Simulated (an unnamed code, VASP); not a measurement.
**Mg11B24C24 (V_Mg hop (2.8 A)): VASP beside the unnamed code**

Aim: how closely do two programs agree when they are given the same cell, functional and k mesh? The unnamed-code run is a path of several images between two structures; VASP solves one of them, and the two are compared there.

Program: the unnamed code. Level of theory: plane waves, with VASP 6.6.1 beside it; PBEsol. Results are calculated unless marked as measured.

**1. The structure**

The cell holds 59 atoms: 11 Mg, 24 B and 24 C. Its edges and angles: a = 8.529 Å, b = 8.529 Å, c = 8.298 Å, α = 90.0°, β = 90.0°, γ = 65.6°. It derives from MgB2C2 (MgB2C2 (Pnnm)). Nearest the centre at fractional (0.500, 0.500, 0.500): Mg8 at 0.86 Å, C46 at 1.99 Å, C45 at 1.99 Å, B23 at 2.12 Å, B20 at 2.12 Å, B35 at 2.73 Å, B32 at 2.73 Å, B27 at 2.76 Å.

**2. The unnamed code: path of images, PBEsol**

The unnamed code runs on its default PAW (the set named soft_2) files.

With cell and atoms fixed, the geometry can't cause a difference; cores, projectors, grids and the points listed under the comparison can.

Input file input.yaml:

```yaml
crystal:
  lattice:
    - [4.61704896, 7.1710112, 0.0]
    - [-4.61704896, 7.1710112, 0.0]
    - [0.0, 0.0, 8.29768847]
  atoms:
    - { symbol: Mg, position: [-0.00024828, 0.50012, 0.16663554] }
    - { symbol: Mg, position: [0.49962545, 0.00038515, 0.16667027] }
    - { symbol: Mg, position: [-0.00032079, 0.00028349, -2.374e-05] }
    - { symbol: Mg, position: [0.49963125, 0.500323, -0.01821371] }
    - { symbol: B, position: [0.3011345, 0.4329011, 0.16669218] }
    - { symbol: B, position: [0.80022752, 0.93084432, 0.16669592] }
    - { symbol: B, position: [0.19912537, 0.06975684, 0.1666389] }
    - { symbol: B, position: [0.69821771, 0.56770385, 0.16662664] }
    - { symbol: B, position: [0.43335121, 0.79990659, -0.0006726] }
    - { symbol: B, position: [0.92875183, 0.30045255, -0.00030715] }
    - { symbol: B, position: [0.0705471, 0.7000889, -0.00021139] }
    - { symbol: B, position: [0.56602797, 0.2007094, -0.00064089] }
    - { symbol: C, position: [0.00517906, 0.21536021, 0.1666216] }
    - { symbol: C, position: [0.5072123, 0.71538128, 0.16664986] }
    - { symbol: C, position: [0.49215747, 0.28521846, 0.16664694] }
    - { symbol: C, position: [0.99415345, 0.78519532, 0.16665826] }
    - { symbol: C, position: [0.21569794, 0.50741918, -0.00061115] }
    - { symbol: C, position: [0.71554288, 0.00690727, 0.00025084] }
    - { symbol: C, position: [0.28385332, 0.99371666, 0.00021095] }
    - { symbol: C, position: [0.78358477, 0.49308281, -0.00063335] }
    - { symbol: Mg, position: [-0.00027042, 0.5001527, 0.50052348] }
    - { symbol: Mg, position: [0.49967517, 0.00032257, 0.50099027] }
    - { symbol: Mg, position: [-0.00024961, 0.00023114, 0.33328836] }
    - { symbol: Mg, position: [0.4996432, 0.50035038, 0.35143734] }
    - { symbol: B, position: [0.29959912, 0.43025133, 0.50279669] }
    - { symbol: B, position: [0.79983869, 0.93148639, 0.50032713] }
    - { symbol: B, position: [0.19952704, 0.06912463, 0.50028512] }
    - { symbol: B, position: [0.699778, 0.57035525, 0.50273519] }
    - { symbol: B, position: [0.43335842, 0.79990416, 0.33397281] }
    - { symbol: B, position: [0.92873295, 0.30044246, 0.33354844] }
    - { symbol: B, position: [0.07054692, 0.70008963, 0.33361112] }
    - { symbol: B, position: [0.56605458, 0.20074012, 0.33398807] }
    - { symbol: C, position: [0.00584801, 0.21531869, 0.50004718] }
    - { symbol: C, position: [0.51039753, 0.71909473, 0.49978255] }
    - { symbol: C, position: [0.48902719, 0.28153013, 0.49978686] }
    - { symbol: C, position: [0.99344359, 0.78513952, 0.50008177] }
    - { symbol: C, position: [0.21576072, 0.50746235, 0.33392354] }
    - { symbol: C, position: [0.71554854, 0.0069312, 0.33310648] }
    - { symbol: C, position: [0.28385057, 0.99370547, 0.33305847] }
    - { symbol: C, position: [0.78363971, 0.49311671, 0.33391457] }
    - { symbol: Mg, position: [-0.00034487, 0.50025068, 0.83273582] }
    - { symbol: Mg, position: [0.49966543, 0.00033907, 0.83228915] }
    - { symbol: Mg, position: [-0.00020468, 0.00019814, 0.66665061] }
    - { symbol: B, position: [0.29953772, 0.43017867, 0.83062364] }
    - { symbol: B, position: [0.79981414, 0.93146884, 0.83304893] }
    - { symbol: B, position: [0.19953335, 0.06913313, 0.83301255] }
    - { symbol: B, position: [0.69974878, 0.57032812, 0.83052861] }
    - { symbol: B, position: [0.43296414, 0.79291463, 0.66664381] }
    - { symbol: B, position: [0.92793214, 0.3024981, 0.66663026] }
    - { symbol: B, position: [0.07135071, 0.69799568, 0.66668971] }
    - { symbol: B, position: [0.56643414, 0.2077286, 0.66666323] }
    - { symbol: C, position: [0.00588575, 0.21533861, 0.83321607] }
    - { symbol: C, position: [0.51038167, 0.71911585, 0.83352006] }
    - { symbol: C, position: [0.48894809, 0.28148689, 0.83352693] }
    - { symbol: C, position: [0.99346223, 0.78514507, 0.83322721] }
    - { symbol: C, position: [0.21179585, 0.50411085, 0.66666069] }
    - { symbol: C, position: [0.71532421, 0.01003137, 0.6666766] }
    - { symbol: C, position: [0.28408728, 0.99061615, 0.66663532] }
    - { symbol: C, position: [0.78754515, 0.49637237, 0.66665307] }
basis:
  ecutwfc: 420
  xc_grid: 2
hamiltonian:
  xc: pbesol
kpoints:
  mp_grid: { grid: [1, 1, 1] }
scf:
  occupations: { method: fixed }
  max_iter: 80
output:
  forces: true
neb:
  images: 5
  f_tol: 0.05
  climbing: true
  initial_path: linear
  max_iterations: 45
  order_check: false
  final_atoms:
    - { symbol: Mg, position: [-0.00026441, 0.50011391, 0.16701638] }
    - { symbol: Mg, position: [0.49965438, 0.00033845, 0.16743554] }
    - { symbol: Mg, position: [-0.00032775, 0.00028462, -0.0002427] }
    - { symbol: Mg, position: [0.49964297, 0.50029048, 0.01800837] }
    - { symbol: B, position: [0.29956549, 0.43025514, 0.16925986] }
    - { symbol: B, position: [0.79982683, 0.93150497, 0.16677509] }
    - { symbol: B, position: [0.1995447, 0.0691179, 0.16674155] }
    - { symbol: B, position: [0.69973078, 0.57034371, 0.16922161] }
    - { symbol: B, position: [0.43332915, 0.79987852, 0.00043751] }
    - { symbol: B, position: [0.92875079, 0.30045225, 1.722e-05] }
    - { symbol: B, position: [0.07052652, 0.70007136, 6.72e-05] }
    - { symbol: B, position: [0.56599559, 0.20074264, 0.00043716] }
    - { symbol: C, position: [0.00588734, 0.2153449, 0.16651957] }
    - { symbol: C, position: [0.51036172, 0.7190824, 0.16625344] }
    - { symbol: C, position: [0.4889643, 0.28149284, 0.16623696] }
    - { symbol: C, position: [0.99343448, 0.78516274, 0.16652576] }
    - { symbol: C, position: [0.21572053, 0.50744343, 0.00039857] }
    - { symbol: C, position: [0.71556029, 0.00695771, -0.00045498] }
    - { symbol: C, position: [0.28385589, 0.99368253, -0.00046849] }
    - { symbol: C, position: [0.7835871, 0.49306864, 0.00039926] }
    - { symbol: Mg, position: [-0.00032821, 0.50019578, 0.49921649] }
    - { symbol: Mg, position: [0.49969669, 0.00026537, 0.49875404] }
    - { symbol: Mg, position: [-0.00021651, 0.00020392, 0.33310991] }
    - { symbol: Mg, position: [0.49961172, 0.50031158, 0.64814309] }
    - { symbol: B, position: [0.29950817, 0.43022159, 0.49706559] }
    - { symbol: B, position: [0.79979531, 0.93154306, 0.49951274] }
    - { symbol: B, position: [0.19955175, 0.06912214, 0.49948195] }
    - { symbol: B, position: [0.69976226, 0.57030268, 0.49704154] }
    - { symbol: B, position: [0.43295017, 0.79293701, 0.33312424] }
    - { symbol: B, position: [0.92791578, 0.302489, 0.33312291] }
    - { symbol: B, position: [0.07132339, 0.69801909, 0.33315037] }
    - { symbol: B, position: [0.56638283, 0.20772172, 0.33312091] }
    - { symbol: C, position: [0.00587047, 0.2152937, 0.49970404] }
    - { symbol: C, position: [0.51038548, 0.71907162, 0.49998291] }
    - { symbol: C, position: [0.48891366, 0.28150259, 0.49996359] }
    - { symbol: C, position: [0.99340008, 0.78516417, 0.49969829] }
    - { symbol: C, position: [0.2117798, 0.50414506, 0.33312644] }
    - { symbol: C, position: [0.71530328, 0.01006323, 0.3331178] }
    - { symbol: C, position: [0.28410896, 0.99060938, 0.33309573] }
    - { symbol: C, position: [0.78756413, 0.49638211, 0.33312005] }
    - { symbol: Mg, position: [-0.00037757, 0.50028141, 0.83310979] }
    - { symbol: Mg, position: [0.49965818, 0.00033137, 0.83309517] }
    - { symbol: Mg, position: [-0.00011311, 0.0001466, 0.66645335] }
    - { symbol: B, position: [0.30107781, 0.43289018, 0.83315237] }
    - { symbol: B, position: [0.80021276, 0.93088274, 0.83312605] }
    - { symbol: B, position: [0.19914076, 0.06976424, 0.83312184] }
    - { symbol: B, position: [0.69819126, 0.56762832, 0.83310947] }
    - { symbol: B, position: [0.43333859, 0.79987925, 0.66581178] }
    - { symbol: B, position: [0.92875083, 0.30041399, 0.66620929] }
    - { symbol: B, position: [0.07048875, 0.70007663, 0.66621788] }
    - { symbol: B, position: [0.56597759, 0.20075671, 0.66580787] }
    - { symbol: C, position: [0.0052096, 0.21533766, 0.83312949] }
    - { symbol: C, position: [0.50720323, 0.71535021, 0.83312091] }
    - { symbol: C, position: [0.49208123, 0.28520802, 0.83310663] }
    - { symbol: C, position: [0.99410683, 0.78514488, 0.83311266] }
    - { symbol: C, position: [0.21568342, 0.50743204, 0.66584666] }
    - { symbol: C, position: [0.71553847, 0.00699056, 0.66670403] }
    - { symbol: C, position: [0.28387144, 0.99369267, 0.66669531] }
    - { symbol: C, position: [0.7836219, 0.49303554, 0.66585912] }
```

On the command line:

```sh
$ dft run input.yaml --threads 4 --pin off --max-ram 7536MiB --backend cpu --events-out ev --progress --plain --runs-dir out
```

Numbers of over 12 decimals in the logs are rounded to 6 here.

The log of the run:

```text
Warning: neb: disabling space-group detection — the band's intermediate images generally break the endpoint symmetry, so no spatial operation reduces the k-mesh or symmetrises the density, except that a semilocal band can use its path's symmetry ahead of convergence; time reversal is kept, so that k and −k are solved as one point where they differ and the mesh holds both, and exact exchange and, on two spinor compone [...]
Engine: dft, x86_64-unknown-linux-gnu
Pseudopotentials: kind: paw
Pseudopotential: Mg, paw, valence charge 10, recommended cutoff 420 eV (normal), Mg.paw
Pseudopotential: B, paw, valence charge 3, recommended cutoff 420 eV (normal), B.paw
Pseudopotential: C, paw, valence charge 4, recommended cutoff 420 eV (normal), C.paw
Functional definition: PBEsol
  exchange = pbesol_x
  correlation = pbesol_c
parallel-image band execution: 4 concurrent image workers
NEB image 0
Crystal: 59 atoms, lattice volume = 549.455 Å³
Basis set: ecut = 420 eV, 10723 PW (Γ), exchange–correlation on 120×120×120 points (8 copies of the dense FFT grid, shifted against one another)
Bands: 198, of which v1, the nominal top of the filled ones, is band 139 counted from 1 (138 counted from 0)
Symmetry: 1 space group operations
k-points: 1
Non-local potential: Mg, projectors of the file, l = 0: 3, l = 1: 2, l = 2: 1
Non-local potential: B, projectors of the file, l = 0: 2, l = 1: 2, l = 2: 1
Non-local potential: C, projectors of the file, l = 0: 2, l = 1: 2, l = 2: 1
PAW form: soft (Blöchl's): semilocal exchange-correlation on the pseudo side does not see the compensation charge
PAW frozen core: Mg, regenerated for the run's functional, and the local potential with it (the file was generated under x = pbe(κ = 0.804, μ = 0.219515), c = pbe(β = 0.066725))
PAW frozen core: B, regenerated for the run's functional, and the local potential with it (the file was generated under x = pbe(κ = 0.804, μ = 0.219515), c = pbe(β = 0.066725))
PAW frozen core: C, regenerated for the run's functional, and the local potential with it (the file was generated under x = pbe(κ = 0.804, μ = 0.219515), c = pbe(β = 0.066725))
PAW one-centre angular grid: Mg, 110 points (default); XC on 64 Gauss nodes
PAW one-centre angular grid: B, 110 points (default); XC on 64 Gauss nodes
PAW one-centre angular grid: C, 110 points (default); XC on 64 Gauss nodes
Initial density: superposition of atomic densities (neutral atoms: chi_scale 0, normalization atom), corrected by the library's trained network
Initial wavefunctions: pseudopotential atomic-orbital guess
Functional: x = pbesol(κ = 0.804, μ = 0.123457), c = pbesol(β = 0.046)
SCF iter   1: F=—  HF=-30624.180953 eV  |F-HF|=—  |Δ(HF+E_count)|=         —  Δρ=1.03e-2  dr2=5.59e-1  ethr=1.77e-3  ⟨swp⟩=5.0  Hψ=654  notcnv=0  defer=56
preconditioner: auto → Resta (q_TF=auto, 2.435 Å⁻¹)  ε∞=4.2  [insulator: Δε(μ)=0.963 eV  Ē_g=12.272 eV  n_scr=148 (ndim 8)  ℏωp=21.8 eV  f_vac=0.009  ε∞_Penn≈4.2]
SCF iter   2: F=—  HF=-30624.059589 eV  |F-HF|=—  |Δ(HF+E_count)|=   1.21e-1  Δρ=5.26e-3  dr2=1.37e-1  ethr=2.01e-4  ⟨swp⟩=2.0  Hψ=208  notcnv=0  defer=57
SCF iter   3: F=—  HF=-30624.024732 eV  |F-HF|=—  |Δ(HF+E_count)|=   3.49e-2  Δρ=9.80e-4  dr2=8.69e-3  ethr=4.93e-5  ⟨swp⟩=2.0  Hψ=233  notcnv=0  defer=57
SCF iter   4: F=—  HF=-30624.023599 eV  |F-HF|=—  |Δ(HF+E_count)|=   1.13e-3  Δρ=3.42e-4  dr2=7.83e-4  ethr=3.13e-6  ⟨swp⟩=2.0  Hψ=238  notcnv=0  defer=57
SCF iter   5: F=—  HF=-30624.023643 eV  |F-HF|=—  |Δ(HF+E_count)|=   4.38e-5  Δρ=1.30e-4  dr2=1.47e-4  ethr=2.81e-7  ⟨swp⟩=2.0  Hψ=238  notcnv=0  defer=55
SCF iter   6: F=—  HF=-30624.023640 eV  |F-HF|=—  |Δ(HF+E_count)|=   2.47e-6  Δρ=3.17e-5  dr2=8.18e-6  ethr=5.27e-8  ⟨swp⟩=2.0  Hψ=227  notcnv=0  defer=55
SCF iter   7: F=—  HF=-30624.023757 eV  |F-HF|=—  |Δ(HF+E_count)|=   1.17e-4  Δρ=1.35e-5  dr2=1.77e-6  ethr=2.94e-9  ⟨swp⟩=2.0  Hψ=238  notcnv=0  defer=55
SCF iter   8: F=—  HF=-30624.023757 eV  |F-HF|=—  |Δ(HF+E_count)|=   3.29e-7  Δρ=3.65e-6  dr2=1.20e-7  ethr=6.36e-10  ⟨swp⟩=2.0  Hψ=235  notcnv=0  defer=55
SCF iter   9: F=-30624.023758 eV  HF=-30624.023758 eV  |F-HF|=1.30e-9  |Δ(HF+E_count)|=   4.64e-8  Δρ=1.16e-6  dr2=9.83e-9  ethr=3.60e-11  ⟨swp⟩=4.0  Hψ=550  notcnv=0
SCF 1 converged in 9 iterations: F = -30624.023758 eV  dr2 = 9.83e-9
[...]
atom  41  Mg     0.00017067     0.00001085     0.00174057
  atom  42  Mg     0.00018026     0.00013676     0.00211290
  atom  43  Mg    -0.00054187    -0.00037239     0.00035203
  atom  44  B      0.00145240     0.00474741    -0.00068724
  atom  45  B      0.00473574     0.00194869     0.00119583
  atom  46  B     -0.00422090    -0.00181471     0.00162448
  atom  47  B     -0.00109082    -0.00460625    -0.00006164
  atom  48  B     -0.00685108     0.00268690    -0.00043342
  atom  49  B     -0.00173276    -0.00127177     0.00114174
  atom  50  B      0.00228448     0.00123388     0.00071787
  atom  51  B      0.00706421    -0.00279986    -0.00093849
  atom  52  C     -0.00051025     0.00016756    -0.00194716
  atom  53  C      0.00315680     0.00333025     0.00097473
  atom  54  C     -0.00350552    -0.00321033     0.00150300
  atom  55  C      0.00006323     0.00006904    -0.00158050
  atom  56  C     -0.00013378     0.00042520     0.00168626
  atom  57  C     -0.00344385     0.00017422    -0.00047485
  atom  58  C      0.00310516    -0.00026125    -0.00090322
  atom  59  C     -0.00033142    -0.00049508     0.00116059
  max |Σ_I F_I| component: 1.32e-5 eV/Å
--- Band table (eV) ---
  k-point 0: bands = [... 135 lower, 6.9412, 6.9951, 7.0687, 7.1435, 8.0044, 9.1108, 9.4440, 9.5741, ... 55 higher]
this run last wrote the band of iteration 5 to <dir>
--- NEB band (7 images, 5 band iterations, 196 SCF iterations) ---
  forward barrier  = 1.030898 eV
  backward barrier = 1.030899 eV
  climbing image's point = of an order that was not read
  energies are F+E_penalty+E_count in eV, relative to image 0
  image     s (Å)  Δ vs image 0  max|band force component| (eV/Å)
      0    0.0000      0.000000                                 —
      1    0.4384      0.263546                          7.162e-3
      2    0.8768      0.778414                          1.402e-2
  *   3    1.3149      1.030898                          1.956e-2
      4    1.7527      0.779200                          1.406e-2
      5    2.1906      0.264783                          7.307e-3
      6    2.6287     -0.000001                                 —
  climbing-image geometry (image 3):
  cell:  # Å, volume = 549.4548 Å³
    - [4.61704896, 7.1710112, 0.0]
    - [-4.61704896, 7.1710112, 0.0]
    - [0.0, 0.0, 8.29768847]
  atoms:
    - { symbol: Mg, position: [-0.000309351, 0.500246, 0.165782] }
    - { symbol: Mg, position: [0.499666, 0.000294823, 0.165764] }
    - { symbol: Mg, position: [-0.000327949, 0.000279411, -0.00011495] }
    - { symbol: Mg, position: [0.499666, 0.500292, -0.000114578] }
    - { symbol: B, position: [0.301988, 0.430683, 0.168570] }
    - { symbol: B, position: [0.801469, 0.929973, 0.166717] }
    - { symbol: B, position: [0.197873, 0.070596, 0.166708] }
    - { symbol: B, position: [0.697362, 0.569884, 0.168558] }
    - { symbol: B, position: [0.432723, 0.800934, -0.000117368] }
    - { symbol: B, position: [0.926806, 0.300960, -0.000118189] }
    - { symbol: B, position: [0.072525, 0.699597, -0.00010619] }
    - { symbol: B, position: [0.566630, 0.199641, -0.000109254] }
    - { symbol: C, position: [0.00365104, 0.216409, 0.166670] }
    - { symbol: C, position: [0.508885, 0.719328, 0.166447] }
    - { symbol: C, position: [0.490469, 0.281242, 0.166451] }
    - { symbol: C, position: [0.995686, 0.784140, 0.166676] }
    - { symbol: C, position: [0.218286, 0.507594, -0.000110322] }
    - { symbol: C, position: [0.717084, 0.00571975, -0.000111964] }
    - { symbol: C, position: [0.282268, 0.994853, -0.000116498] }
    - { symbol: C, position: [0.781061, 0.492964, -0.000117492] }
    - { symbol: Mg, position: [-0.000325065, 0.500261, 0.499885] }
    - { symbol: Mg, position: [0.499673, 0.000285722, 0.499885] }
    - { symbol: Mg, position: [-0.000309718, 0.00026793, 0.332930] }
    - { symbol: Mg, position: [0.499637, 0.500310, 0.499864] }
    - { symbol: B, position: [0.289144, 0.416554, 0.499895] }
    - { symbol: B, position: [0.800356, 0.930465, 0.499892] }
    - { symbol: B, position: [0.198989, 0.070110, 0.499883] }
    - { symbol: B, position: [0.710198, 0.583998, 0.499882] }
    - { symbol: B, position: [0.435474, 0.800084, 0.332227] }
    - { symbol: B, position: [0.927674, 0.303405, 0.333442] }
    - { symbol: B, position: [0.071654, 0.697148, 0.333451] }
    - { symbol: B, position: [0.563881, 0.200494, 0.332236] }
    - { symbol: C, position: [0.0046748, 0.216830, 0.499884] }
    - { symbol: C, position: [0.520073, 0.732347, 0.499882] }
    - { symbol: C, position: [0.479283, 0.268224, 0.499888] }
    - { symbol: C, position: [0.994662, 0.783720, 0.499889] }
    - { symbol: C, position: [0.211847, 0.501340, 0.334140] }
    - { symbol: C, position: [0.716537, 0.00712081, 0.332757] }
    - { symbol: C, position: [0.282816, 0.993454, 0.332752] }
    - { symbol: C, position: [0.787502, 0.499216, 0.334131] }
    - { symbol: Mg, position: [-0.000336007, 0.500282, 0.833988] }
    - { symbol: Mg, position: [0.499667, 0.000291974, 0.834005] }
    - { symbol: Mg, position: [-0.000296348, 0.000259557, 0.666841] }
    - { symbol: B, position: [0.301982, 0.430679, 0.831218] }
    - { symbol: B, position: [0.801469, 0.929975, 0.833065] }
    - { symbol: B, position: [0.197873, 0.070597, 0.833059] }
    - { symbol: B, position: [0.697357, 0.569880, 0.831206] }
    - { symbol: B, position: [0.435472, 0.800082, 0.667538] }
    - { symbol: B, position: [0.927675, 0.303404, 0.666325] }
    - { symbol: B, position: [0.071655, 0.697147, 0.666333] }
    - { symbol: B, position: [0.563880, 0.200494, 0.667546] }
    - { symbol: C, position: [0.00365085, 0.216409, 0.833097] }
    - { symbol: C, position: [0.508882, 0.719326, 0.833319] }
    - { symbol: C, position: [0.490465, 0.281240, 0.833324] }
    - { symbol: C, position: [0.995686, 0.784140, 0.833102] }
    - { symbol: C, position: [0.211844, 0.501337, 0.665640] }
    - { symbol: C, position: [0.716537, 0.00712091, 0.667019] }
    - { symbol: C, position: [0.282816, 0.993453, 0.667015] }
    - { symbol: C, position: [0.787499, 0.499214, 0.665633] }
```

Elapsed: 51 s, on 4 threads of Intel Xeon Platinum 8488C (Sapphire Rapids), shared host.

The column dr2 measures how far the density is from self-consistency, as an energy; F and HF (Harris–Foulkes) agree once it is small.

(Part 1 of 3 ends here.)

[Lines on the potential files, build, host, timing and source positions are cut from VASP's logs without a mark.]

[Logs are printed without paths, hosts, clocks, repeated set-up lines and the standing remarks that a program may print on its own settings, such as how far it seeks lower states.]

[Hosts, paths, dates, database ids (printed as entryN), source tags and the programs' standing remarks are cut or masked in the printed files.]

[VASP runs that did not converge can be left out without a line of their own.]
